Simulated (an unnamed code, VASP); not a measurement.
# SnO2 (Cassiterite) in two plane-wave programs, part 2 of 2

One calculation is typed for both programs; each brings its own data sets. How far apart do they land? The cell is taken from a series of runs on this material, whose earlier steps may have relaxed, scaled, displaced or heated it; both programs get it as it stands.

VASP 6.6.1 and the unnamed code.

So far. Step 5 (VASP: single point, PBE, pair 2): The run ends at a pressure of 3.61 GPa, with forces up to 0.021 eV/Å.

### 6. The unnamed code: single point, PBE, pair 2

Level of this step: the unnamed code beside VASP: Kohn-Sham DFT, plane waves, PBE (unnamed code).

The same cell, functional, mesh and smearing now go to the unnamed code, which takes its cutoff from its data sets.

The cell is taken from a series of runs on this material, whose earlier steps may have relaxed, scaled, displaced or heated it; both programs get it as it stands.

The input, input.yaml:

```yaml
crystal:
  lattice:
    - [4.83276, 0.0, 0.0]
    - [0.0, 4.83276, 0.0]
    - [0.0, 0.0, 3.1865]
  atoms:
    - { symbol: Sn, position: [0.0, 0.0, 0.0] }
    - { symbol: Sn, position: [0.5, 0.5, 0.5] }
    - { symbol: O, position: [0.3059321215, 0.3059321215, 0.0] }
    - { symbol: O, position: [0.1940678785, 0.8059321215, 0.5] }
    - { symbol: O, position: [0.6940678785, 0.6940678785, 0.0] }
    - { symbol: O, position: [0.8059321215, 0.1940678785, 0.5] }
kpoints:
  mp_grid: { grid: [6, 6, 8] }
  band_path:
    path:
      - [0.0, 0.0, 0.0]
      - [0.0, 0.5, 0.0]
      - [0.5, 0.5, 0.0]
      - [0.0, 0.0, 0.5]
      - [0.0, 0.5, 0.5]
      - [0.5, 0.5, 0.5]
    npoints: 1
hamiltonian:
  xc: pbe
scf:
  occupations: { method: fermi_dirac, width: 0.02 }
  n_extra_bands: 6
output:
  eigenvalues: true
  forces: true
  stress: true
```

Run with:

```sh
$ dft run input.yaml --threads 3 --pin off --max-ram 92160MiB --backend cuda --devices 1 --max-vram 13GiB --events-out ev --progress --plain --runs-dir out
```

Numbers of over 12 decimals in the logs are rounded to 6 here.

The program printed:

```text
[...]
GPUs: using 1 of 1 available (devices: 1).
[...]
GPU FFT provider: cuFFT
GPU libraries: cuBLAS 13.8.2, cuFFT 12.4.0, cuSOLVER 12.3.4
Crystal: 6 atoms, lattice volume = 74.423 Å³
Basis set: ecut = 420 eV, 1447 PW (Γ), exchange–correlation on 72×72×48 points (8 copies of the dense FFT grid, shifted against one another)
[...]
k-point 0: bands = [... 22 lower, 7.7304, 8.1661, 8.1661, 8.9374, 9.8166, 14.9417, 15.1999, 15.1999, ... 2 higher]
  k-point 1: bands = [... 22 lower, 7.1678, 8.1987, 8.1987, 8.8180, 10.8091, 15.2189, 15.8383, 15.8383, ... 2 higher]
  k-point 2: bands = [... 22 lower, 6.3631, 8.1093, 8.1093, 8.4780, 12.3827, 15.5760, 17.2378, 17.2378, ... 2 higher]
  k-point 49: bands = [... 22 lower, 7.9994, 7.9994, 8.1188, 8.1188, 13.3944, 13.3944, 17.6464, 17.6464, ... 2 higher]
[key lines of the parts left out:]
SCF converged after 6 iterations
Free energy (F): -14317.947949 eV
Fermi energy:    9.377101 eV
P = ⅓ Tr σ = 3.1603 GPa (31.603 kbar)
```

Run time: 7.2 s. Hardware: 1 × NVIDIA H100 80GB HBM3 (shared by up to 6 runs) with 3 threads of AMD EPYC 7R13 (Zen 3), shared host; peak memory 0.94 GiB.

### 7. Comparison

Compared:

```csv
quantity,unnamed code,VASP,difference
pressure (GPa),3.16,3.61,-0.45
gap on the k mesh (eV),0.879,0.868,+0.011
```

The largest component of a force difference here is 14 meV/Å. A gap on the mesh is an upper bound, since the band edges may lie between its points.

### 8. The unnamed code: single point, PBE, pair 3

With cell and atoms fixed, the geometry can't cause a difference; cores, projectors, grids and the points listed under the comparison can. The cell compared in this pair holds 73.68 Å³, against 74.42 Å³ for the pair before.

The cell is taken from a series of runs on this material, whose earlier steps may have relaxed, scaled, displaced or heated it; both programs get it as it stands.

input.yaml, the sections that differ from step 6:

```yaml
crystal:
  lattice:
    - [4.88014, 0.0, 0.0]
    - [0.0, 4.738, 0.0]
    - [0.0, 0.0, 3.1865]
  atoms:
    - { symbol: Sn, position: [0.0, 0.0, 0.0] }
    - { symbol: Sn, position: [0.5, 0.5, 0.5] }
    - { symbol: O, position: [0.3117357299, 0.2995815107, 0.0] }
    - { symbol: O, position: [0.1882642701, 0.7995815107, 0.5] }
    - { symbol: O, position: [0.6882642701, 0.7004184893, 0.0] }
    - { symbol: O, position: [0.8117357299, 0.2004184893, 0.5] }
output:
  eigenvalues: true
  forces: true
  stress: true
  write_density: true
  write_potential: true
  elf: true
  volumetric_format: npy
# kpoints, hamiltonian, scf: as in step 6
```

The program printed:

```text
[...]
GPUs: using 1 of 1 available (devices: 1).
[...]
GPU FFT provider: cuFFT
GPU libraries: cuBLAS 13.8.2, cuFFT 12.4.0, cuSOLVER 12.3.4
Crystal: 6 atoms, lattice volume = 73.679 Å³
Basis set: ecut = 420 eV, 1441 PW (Γ), exchange–correlation on 72×64×48 points (8 copies of the dense FFT grid, shifted against one another)
[...]
k-point 0: bands = [... 22 lower, 7.9048, 8.2626, 8.3775, 9.0643, 10.0576, 15.1398, 15.2789, 15.4699, ... 2 higher]
  k-point 1: bands = [... 22 lower, 7.3388, 8.3003, 8.4043, 8.9524, 11.0358, 15.4239, 15.9176, 16.1128, ... 2 higher]
  k-point 2: bands = [... 22 lower, 6.5205, 8.2110, 8.3103, 8.6104, 12.6138, 15.8000, 17.3280, 17.5166, ... 2 higher]
  k-point 79: bands = [... 22 lower, 8.1437, 8.1437, 8.2670, 8.2670, 13.6345, 13.6345, 17.8302, 17.8302, ... 2 higher]
[key lines of the parts left out:]
SCF converged after 6 iterations
Free energy (F): -14317.929244 eV
Fermi energy:    9.561170 eV
P = ⅓ Tr σ = 4.8082 GPa (48.082 kbar)
```

Run time: 11 s. Hardware: 1 × NVIDIA H100 80GB HBM3 (shared by up to 6 runs) with 3 threads of AMD EPYC 7R13 (Zen 3), shared host; peak memory 0.99 GiB.

### 9. VASP: single point, PBE, pair 3

The same cell, functional, mesh and smearing now go to VASP, with its own data sets.

The input, INCAR:

```
SYSTEM = SnO2
PREC = Accurate
ENCUT = 600
EDIFF = 1E-06
NELM = 120
ISMEAR = -1
SIGMA = 0.02
LREAL = .FALSE.
ALGO = Normal
GGA = PE
NBANDS = 32
LORBIT = 11
LWAVE = .FALSE.
LCHARG = .FALSE.
ISIF = 2
LASPH = .TRUE.
GGA_COMPAT = .FALSE.
EFERMI = MIDGAP
KPAR = 2
```

The input, POSCAR:

```
SnO2
1.0
    4.8801400000      0.0000000000      0.0000000000
    0.0000000000      4.7380000000      0.0000000000
    0.0000000000      0.0000000000      3.1865000000
Sn O
2 4
Direct
    0.0000000000      0.0000000000      0.0000000000
    0.5000000000      0.5000000000      0.5000000000
    0.3117357299      0.2995815107      0.0000000000
    0.1882642701      0.7995815107      0.5000000000
    0.6882642701      0.7004184893      0.0000000000
    0.8117357299      0.2004184893      0.5000000000
```

The input, KPOINTS:

```
Automatic mesh
0
Gamma
6 6 8
0 0 0
```

PAW data sets: Sn_d and O (PBE family, release 64).

Run with:

```sh
$ mpirun -np 2 vasp_std
```

The program printed:

```text
[... set-up lines as in an earlier step ...]
 entering main loop
       N       E                     dE             d eps       ncg     rms          rms(c)
DAV:   1     0.679333261871E+03    0.67933E+03   -0.28448E+04  5608   0.275E+03
DAV:   2     0.626880388419E+02   -0.61665E+03   -0.59168E+03  5720   0.720E+02
DAV:   3    -0.380748685003E+02   -0.10076E+03   -0.99259E+02  5872   0.231E+02
DAV:   4    -0.432765744197E+02   -0.52017E+01   -0.51769E+01  6200   0.579E+01
[...]
DAV:  12    -0.372707513886E+02   -0.35340E-05   -0.21133E-05  6424   0.351E-02    0.131E-02
DAV:  13    -0.372707479776E+02    0.34110E-05   -0.12144E-05  6552   0.489E-02    0.173E-03
DAV:  14    -0.372707479136E+02    0.63980E-07   -0.10971E-06  3832   0.803E-03
   1 F= -.37270748E+02 E0= -.37270748E+02  d E =-.154366E-12
```

OUTCAR, selected parts (step 9):

```text
  Total        1.3748772      2.2159514      3.6887417     -0.0000000      0.0000000      0.0000000
  in kB       29.8973870     48.1869624     80.2135182     -0.0000000      0.0000000      0.0000000
  external PRESSURE =      52.7659559 kB  Pullay stress =       0.0000000 kB

 POSITION                                       TOTAL-FORCE (eV/Angst)
 -----------------------------------------------------------------------------------
      0.00000      0.00000      0.00000         0.000000      0.000000      0.000000
      2.44007      2.36900      1.59325         0.000000      0.000000      0.000000
      1.52131      1.41942      0.00000        -0.015562     -0.019021      0.000000
      0.91876      3.78842      1.59325         0.015562     -0.019021      0.000000
      3.35883      3.31858      0.00000         0.015562      0.019021      0.000000
      3.96138      0.94958      1.59325        -0.015562      0.019021     -0.000000
 -----------------------------------------------------------------------------------
    total drift:                                0.000000     -0.000000     -0.000000

  FREE ENERGIE OF THE ION-ELECTRON SYSTEM (eV)
  ---------------------------------------------------
  free  energy   TOTEN  =       -37.2707479136 eV

  energy  without entropy=      -37.2707479136  energy(sigma->0) =      -37.27074791

[... 3 further parts left out ...]
[key lines of the parts left out:]
E-fermi :   6.2671
```

The run ends at a pressure of 5.28 GPa, with forces up to 0.025 eV/Å.

### 10. Differences

The two programs side by side:

```csv
quantity,unnamed code,VASP,difference
pressure (GPa),4.81,5.28,-0.47
gap on the k mesh (eV),0.993,0.983,+0.011
```

The largest component of a force difference here is 14 meV/Å. A gap on the mesh is an upper bound, since the band edges may lie between its points.

### 11. What came out

| Property | Result |
| --- | --- |
| difference in gap on the k mesh (single point, PBE, pair 1) | 0.010 eV |
| r.m.s. force difference (single point, PBE, pair 1) | 7.2 meV/Å |
| difference in gap on the k mesh (single point, PBE, pair 2) | 0.011 eV |
| r.m.s. force difference (single point, PBE, pair 2) | 9.5 meV/Å |
| difference in gap on the k mesh (single point, PBE, pair 3) | 0.011 eV |
| r.m.s. force difference (single point, PBE, pair 3) | 8.9 meV/Å |

The r.m.s. force difference is 9.5 meV/Å (single point, PBE, pair 2), within the 12 meV/Å picked in this series as the mark of a large difference. Such differences can come from data sets, numerical settings and the points named under the comparisons, not from the functional's error against experiment.

[Lines on the potential files, build, host, timing and source positions are cut from VASP's logs without a mark.]

[Logs are printed without paths, hosts, clocks, repeated set-up lines and the standing remarks that a program may print on its own settings, such as how far it seeks lower states.]

[Hosts, paths, dates, database ids (printed as entryN), source tags and the programs' standing remarks are cut or masked in the printed files.]

[VASP runs that did not converge can be left out without a line of their own.]
